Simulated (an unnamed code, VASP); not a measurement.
# Cross-check of BN between VASP and the unnamed code

One calculation is typed for both programs; each brings its own data sets. How far apart do they land? The cell is taken from a series of runs on this material, whose earlier steps may have relaxed, scaled, displaced or heated it; both programs get it as it stands.

Program: the unnamed code. Level of theory: plane waves, with VASP 6.6.1 beside it; HSE06. Results are calculated unless marked as measured.

### 1. The starting structure

Symmetry: P6_3/mmc, No. 194, hexagonal system. The conventional cell has a = 2.498 Å, b = 2.498 Å, c = 6.636 Å, α = 90.00°, β = 90.00°, γ = 120.00°. Nearest to B lie 3 N at 1.44 Å. N has 3 B at 1.44 Å nearest. Farther neighbours and most contacts between anions are not listed.

As a file:

```cif
data_structure
_symmetry_space_group_name_H-M 'P6_3/mmc'
_symmetry_Int_Tables_number 194
_cell_length_a 2.4982
_cell_length_b 2.4982
_cell_length_c 6.6357
_cell_angle_alpha 90.000
_cell_angle_beta 90.000
_cell_angle_gamma 120.000
_cell_volume 35.87
loop_
_atom_site_label
_atom_site_type_symbol
_atom_site_symmetry_multiplicity
_atom_site_Wyckoff_symbol
_atom_site_fract_x
_atom_site_fract_y
_atom_site_fract_z
_atom_site_occupancy
B1 B 2 c 0.33333 0.66667 0.25000 1
N1 N 2 d 0.33333 0.66667 0.75000 1
```

### 2. The unnamed code: G0W0 gap, HSE06

The unnamed code runs on its default PAW (the set named soft_2) files.

Quasiparticle shifts depend on high empty states and on the cores, so they are the hardest test of two PAW sets.

The input, input.yaml:

```yaml
crystal:
  lattice:
    - [2.49824, 0.0, 0.0]
    - [-1.24912, 2.1635393048, 0.0]
    - [0.0, 0.0, 6.6357]
  atoms:
    - { symbol: B, position: [0.3333333333, 0.6666666667, 0.25] }
    - { symbol: B, position: [0.6666666667, 0.3333333333, 0.75] }
    - { symbol: "N", position: [0.3333333333, 0.6666666667, 0.75] }
    - { symbol: "N", position: [0.6666666667, 0.3333333333, 0.25] }
kpoints:
  mp_grid: { grid: [9, 9, 2] }
hamiltonian:
  xc: hse06
scf:
  occupations: { method: fixed }
gw:
  n_empty_bands: 107
  ecut_chi: 120
  qp_bands: [v2, c2]
  qp_kpoints: band_edges
  screening: { model: contour_deformation }
```

Run with:

```sh
dft run input.yaml --threads 2 --pin off --max-ram 92160MiB --backend cuda --devices 1 --max-vram 13GiB --events-out ev --progress --plain --runs-dir out
```

Numbers of over 12 decimals in the logs are rounded to 6 here.

The program printed:

```text
GPUs: using 1 of 1 available (devices: 1).
Engine: dft, x86_64-unknown-linux-gnu
Pseudopotentials: kind: paw
Pseudopotential: B, paw, valence charge 3, recommended cutoff 420 eV (normal), B.paw
Pseudopotential: N, paw, valence charge 5, recommended cutoff 420 eV (normal), N.paw
Functional definition: HSE06
  parameter a = 0.25
  parameter omega = 0.11/bohr
  exchange = pbe_x - a*pbe_x_sr(omega) + a*exact_x_sr(omega)
  correlation = pbe_c
davidson cushion auto → on  (no smearing: the cushion is to keep the highest requested band from converging to the state above it; pin scf.eigensolver.cushion to override)
device memory: the entry about to start is reckoned to put 0.4 GiB on a device that reports 56.3 GiB free (of which the cap on the GPU budget leaves the run 13.0 GiB)
GPU FFT provider: cuFFT
GPU libraries: cuBLAS 13.8.2, cuFFT 12.4.0, cuSOLVER 12.3.4
Crystal: 4 atoms, lattice volume = 35.866 Å³
Basis set: ecut = 420 eV, 689 PW (Γ)
Bands: 12, of which v1, the nominal top of the filled ones, is band 8 counted from 1 (7 counted from 0)
Symmetry: 24 space group operations
Space group: P63/mmc (ITA 194), of the structure as read, at distance tolerance 3.3e-5 Å
k-points: 24 of 162
Non-local potential: B, projectors of the file, l = 0: 2, l = 1: 2, l = 2: 1
Non-local potential: N, projectors of the file, l = 0: 2, l = 1: 2, l = 2: 1
PAW form: soft (Blöchl's): semilocal exchange-correlation on the pseudo side does not see the compensation charge
PAW frozen core: B, regenerated for the run's functional, and the local potential with it (the file was generated under x = pbe(κ = 0.804, μ = 0.219515), c = pbe(β = 0.066725))
PAW frozen core: N, regenerated for the run's functional, and the local potential with it (the file was generated under x = pbe(κ = 0.804, μ = 0.219515), c = pbe(β = 0.066725))
PAW one-centre angular grid: B, 110 points (default); XC on 64 Gauss nodes
PAW one-centre angular grid: N, 110 points (default); XC on 64 Gauss nodes
Initial density: superposition of atomic densities (neutral atoms: chi_scale 0, normalization atom), corrected by the library's trained network
Initial wavefunctions: pseudopotential atomic-orbital guess
GPU buffer pool allocated for 14580 grid points (all kernels)
GPU transforms: local potential and band sums: pruned to the plane-wave sphere, on 18×18×45
Functional: x = pbe(κ = 0.804, μ = 0.219515), c = pbe(β = 0.066725), warm-up for x = pbe(κ = 0.804, μ = 0.219515) + 0.25 (exact − pbe) at short range (hse, ω = 0.207870 Å⁻¹), c = pbe(β = 0.066725); HSE06 as pw.x's `hse` composes it (authors' and Libxc's form: `xc: wpbeh`)
SCF iter   1: F=—  HF=-1084.797833 eV  |F-HF|=—  |Δ(HF+E_count)|=         —  Δρ=1.49e-3  dr2=2.33e-4  ethr=1.77e-3  ⟨swp⟩=2.2  Hψ=2186  notcnv=0
preconditioner: auto → none  [insulator: Δε(μ)=4.407 eV  Ē_g=15.895 eV  n_scr=4 (ndim 8)  ℏωp=24.8 eV  f_vac=0.022]
SCF iter   2: F=-1084.799210 eV  HF=-1084.798846 eV  |F-HF|=3.64e-4  |Δ(HF+E_count)|=   1.01e-3  Δρ=7.30e-4  dr2=3.68e-5  ethr=1.45e-6  ⟨swp⟩=4.0  Hψ=939  notcnv=0  defer=4
SCF 1 stopped early in 2 iterations: F = -1084.799210 eV  dr2 = 3.68e-5
  greatest PAW one-centre occupation: 0.798 electrons in one spin orbital (limit 2), on the N atom at site 3 (counted from 0), in its partial waves of l = 0
device memory: the entry about to start is reckoned to put 1.1 GiB on a device that reports 56.2 GiB free (of which the cap on the GPU budget leaves the run 13.0 GiB)
GPU FFT provider: cuFFT
GPU libraries: cuBLAS 13.8.2, cuFFT 12.4.0, cuSOLVER 12.3.4
Initial density: handed on by an earlier stage of this run
Initial wavefunctions: those handed on with the density
GPU buffer pool allocated for 14580 grid points (all kernels)
GPU transforms: local potential and band sums: pruned to the plane-wave sphere, on 18×18×45
Functional: x = pbe(κ = 0.804, μ = 0.219515) + 0.25 (exact − pbe) at short range (hse, ω = 0.207870 Å⁻¹), c = pbe(β = 0.066725); HSE06 as pw.x's `hse` composes it (authors' and Libxc's form: `xc: wpbeh`)
Exchange kernel: α = 0.2500, screened, ω = 0.2079 Å⁻¹, Wigner–Seitz truncation, v(0) = 1032.6170 eV·Å³, q-mesh 9×9×2, nearest image of the exchange supercell L = 13.27 Å, pair-density grid 15×15×32, without the augmentation charges, whose exchange is taken in its separable form by FFT convolution over the k-point mesh (sized by the pseudopotential files, 15×15×45 at the most), smooth part of the exact exchange by density-matrix convolution in up to 1.24 GiB of GPU memory as planned if the GPU has room (build and FFT work areas not counted)
Frozen-core exchange: fock
SCF iter   1: F=—  HF=-1085.039178 eV  |F-HF|=—  |Δ(HF+E_count)|=         —  Δρ=7.72e-3  dr2=1.37e-2  ethr=2.30e-6  ⟨swp⟩=7.2  Hψ=1607  notcnv=0
preconditioner: auto → none  [insulator: Δε(μ)=5.743 eV  Ē_g=18.166 eV  n_scr=4 (ndim 8)  ℏωp=24.8 eV  f_vac=0.020]
[...]
SCF 3 converged in 3 iterations: F = -1085.039689 eV  dr2 = 3.57e-9
hybrid outer 2: dexx = +1.719e-7 eV, tail = 1.13e-8 eV, Δε = 2.13e-3 eV (about 8.36e-5 eV left of the loop's levels)
the search or the solves at the SCF's close seem to have found levels that the self-consistency loop had missed (the run counts 1). By its estimate they hold under 1e-12 electrons; where the run keeps them, the occupations were computed again with them
[...]
NSCF: frozen V_eff on 1 k-points
hybrid SCF converged: 2 outer / 9 inner (+2 warm-up), last move |dexx| = 1.72e-7 eV, tail = 1.13e-8 eV
Stability not checked: this state was not tested for a lower state beside it, because the functional holds exact exchange (a hybrid, or Hartree-Fock), whose exchange loop this test does not read (fock_operator; see scf.lower_state_search)
Free energy (F): -1085.039689 eV
Frozen-core exchange: fock
Harris-Foulkes:  -1085.039689 eV  (|F-HF|=1.42e-9)
Internal energy: -1085.039689 eV  (E = F + TS)
E sigma→0 (E₀):  -1085.039689 eV
Fermi energy:    3.979045 eV
--- Per-component energies (eV) ---
  E_band       = -62.420849
  E_kinetic    = 367.679500
  E_local      = -692.066934  (includes V_loc(G=0)·N_el)
  E_nonlocal   = 113.825300
  E_hartree    = 224.068238
  E_xc         = -149.395045
  E_vxc        = -183.559470  (∫ρ·V_xc dr)
  E_exx        = -38.839805  (= α·E_x^exact, valence–valence)
  E_paw        = -410.310526  (= ΣΔE_a)
  E_vpaw       = -38.756243  (= ΣTr[D̂ρ^β])
  E_aug_tail   = 0.000197  (compensation charges beyond the density's cutoff)
  E_ewald      = -499.931209
  E_core_change = -0.069406  (= ΣΔE_core)
  E_smearing   = -0.000000  (= −TS)
  E_closure    = -0.000000  (closes the sum)
  Σ components = -1085.039689   (vs F -1085.039689, Δ=0.00e0)
--- Band table (eV; the first three rows and the last of 24) ---
  k-point 0: bands = ["-15.6571", "-15.3459", "-2.8393", "-0.5453", "2.4077", "2.4077", "2.4488", "2.4488", "10.4206", "16.0524"]
  k-point 1: bands = ["-15.5064", "-15.5064", "-1.8150", "-1.8150", "2.4279", "2.4279", "2.4279", "2.4279", "12.9837", "12.9837"]
  k-point 2: bands = ["-15.3947", "-15.0921", "-2.4712", "-0.2138", "1.3676", "1.4066", "1.9288", "1.9765", "10.8586", "15.8944"]
  k-point 23: bands = ["-11.5143", "-11.5143", "-4.7032", "-4.7032", "-3.9836", "-3.9836", "3.9790", "3.9790", "10.0530", "10.0530"]
  guard bands above this table: 2 of the run's 12 bands. The solve was not asked for them (output.publish_guard_bands: true or output.eigenvalues: true publishes all)
--- G₀W₀: contour deformation, 5 samples at zero and on the imaginary axis and 1 off it, 162 q-points, 107 empty bands' worth ---
  eigenvalues of the whole cell's RPA ε∞ on this k-mesh (on a slab, of 1 + 4πα/V) = 2.3189, 3.7713, 3.7713; static W/v taken at q = 0 is 0.330544
  bands read: the sum over 115 bands ends inside a degenerate multiplet in 12 slots, whose members it reads at an even weight; the widest, k=1: bands 115 to 118 (counted from 1) at 1/4 each
  gw.qp_kpoints: band_edges: 12 of 24 stored k-points solved, in 2 passes; an edge of the gap read off the rows below is read off those points alone
    valence top: of the k-points left out ik 14 came nearest to being solved in a further pass, in band 8 (counted from 1, as in the quasiparticle table): it holds the edge there only if its correction is more favourable than any solved in that band by at least 0.951 eV; those differ by 0.103 eV
    conduction bottom: of the k-points left out ik 14 came nearest to being solved in a further pass, in band 9 (counted from 1, as in the quasiparticle table): it holds the edge there only if its correction is more favourable than any solved in that band by at least 1.025 eV; those differ by 0.424 eV
    ik  band        ε_KS         Σx   Σc(E_QP)       V_xc       Z   E_QP_lin       E_QP  E_QP is
     0     7      2.4488   -23.6959     3.1096   -20.2376  0.8226     2.0993     2.1002  root
     0     8      2.4488   -23.6959     3.1096   -20.2376  0.8226     2.0993     2.1002  root
     0     9     10.4206    -4.7084    -3.7227    -8.5774  0.8614    10.5671    10.5669  root
     0    10     16.0524    -7.3835    -4.8715   -12.8353  0.7987    16.6363    16.6327  root
     1     7      2.4279   -23.6812     3.1134   -20.2165  0.8225     2.0757     2.0766  root
     1     8      2.4279   -23.6812     3.1134   -20.2165  0.8225     2.0757     2.0766  root
     1     9     12.9837    -5.9976    -4.0936   -10.4387  0.8423    13.3322    13.3312  root
     1    10     12.9837    -5.9976    -4.0936   -10.4387  0.8423    13.3322    13.3312  root
     2     7      1.9288   -23.5551     3.1893   -19.9961  0.8202     1.5581     1.5591  root
     2     8      1.9765   -23.5938     3.1818   -20.0491  0.8203     1.6126     1.6136  root
     2     9     10.8586    -4.6687    -3.7482    -8.5708  0.8603    11.0126    11.0124  root
     2    10     15.8944    -7.6868    -4.9048   -13.2112  0.7954    16.5174    16.5139  root
     3     7      1.9526   -23.5746     3.1858   -20.0224  0.8202     1.5852     1.5862  root
     3     8      1.9526   -23.5746     3.1858   -20.0224  0.8202     1.5852     1.5862  root
     3     9     13.2952    -6.0598    -4.1174   -10.5436  0.8402    13.6627    13.6616  root
     3    10     13.2952    -6.0598    -4.1174   -10.5436  0.8402    13.6627    13.6616  root
     8     7      2.0575   -19.1101     2.6496   -15.9646  0.8078     1.5593     1.5616  root
     8     8      3.3377   -20.6152     2.5785   -17.6825  0.8110     2.9825     2.9835  root
     8     9      9.9766    -5.7362    -4.0807   -10.2890  0.8448    10.4501    10.4486  root
     8    10     11.4338    -7.4440    -4.3301   -12.4450  0.8281    12.1083    12.1047  root
     9     7      2.6961   -19.8073     2.5985   -16.7790  0.8099     2.2647     2.2663  root
     9     8      2.6961   -19.8073     2.5985   -16.7790  0.8099     2.2647     2.2663  root
     9     9     10.4560    -6.3827    -4.0870   -11.0003  0.8404    10.9885    10.9866  root
     9    10     10.4560    -6.3827    -4.0870   -11.0003  0.8404    10.9885    10.9866  root
[...]
22     7      3.9043   -20.4589     2.4082   -17.7031  0.8154     3.5557     3.5566  root
    22     8      3.9043   -20.4589     2.4082   -17.7031  0.8154     3.5557     3.5566  root
    22     9     10.2904    -6.3055    -4.3350   -11.2110  0.8351    10.8634    10.8610  root
    22    10     10.2904    -6.3055    -4.3350   -11.2110  0.8351    10.8634    10.8610  root
    23     7      3.9790   -20.6922     2.4279   -17.9303  0.8151     3.6443     3.6451  root
    23     8      3.9790   -20.6922     2.4279   -17.9303  0.8151     3.6443     3.6451  root
    23     9     10.0530    -5.9249    -4.2862   -10.7410  0.8383    10.5848    10.5828  root
    23    10     10.0530    -5.9249    -4.2862   -10.7410  0.8383    10.5848    10.5828  root
```

Elapsed: 27 s, on 1 × NVIDIA H100 80GB HBM3 (shared by up to 6 runs) with 2 threads of AMD EPYC 7R13 (Zen 3), shared host; peak memory 1.4 GiB.

Reading the cycles: dr2 is the Hartree energy of the density residual (eV), the measure of convergence; HF is the Harris–Foulkes estimate of the energy, which meets the free energy F at convergence.

(Part 1 of 2 ends here.)

[Lines on the potential files, build, host, timing and source positions are cut from VASP's logs without a mark.]

[Logs are printed without paths, hosts, clocks, repeated set-up lines and the standing remarks that a program may print on its own settings, such as how far it seeks lower states.]

[Hosts, paths, dates, database ids (printed as entryN), source tags and the programs' standing remarks are cut or masked in the printed files.]

[VASP runs that did not converge can be left out without a line of their own.]
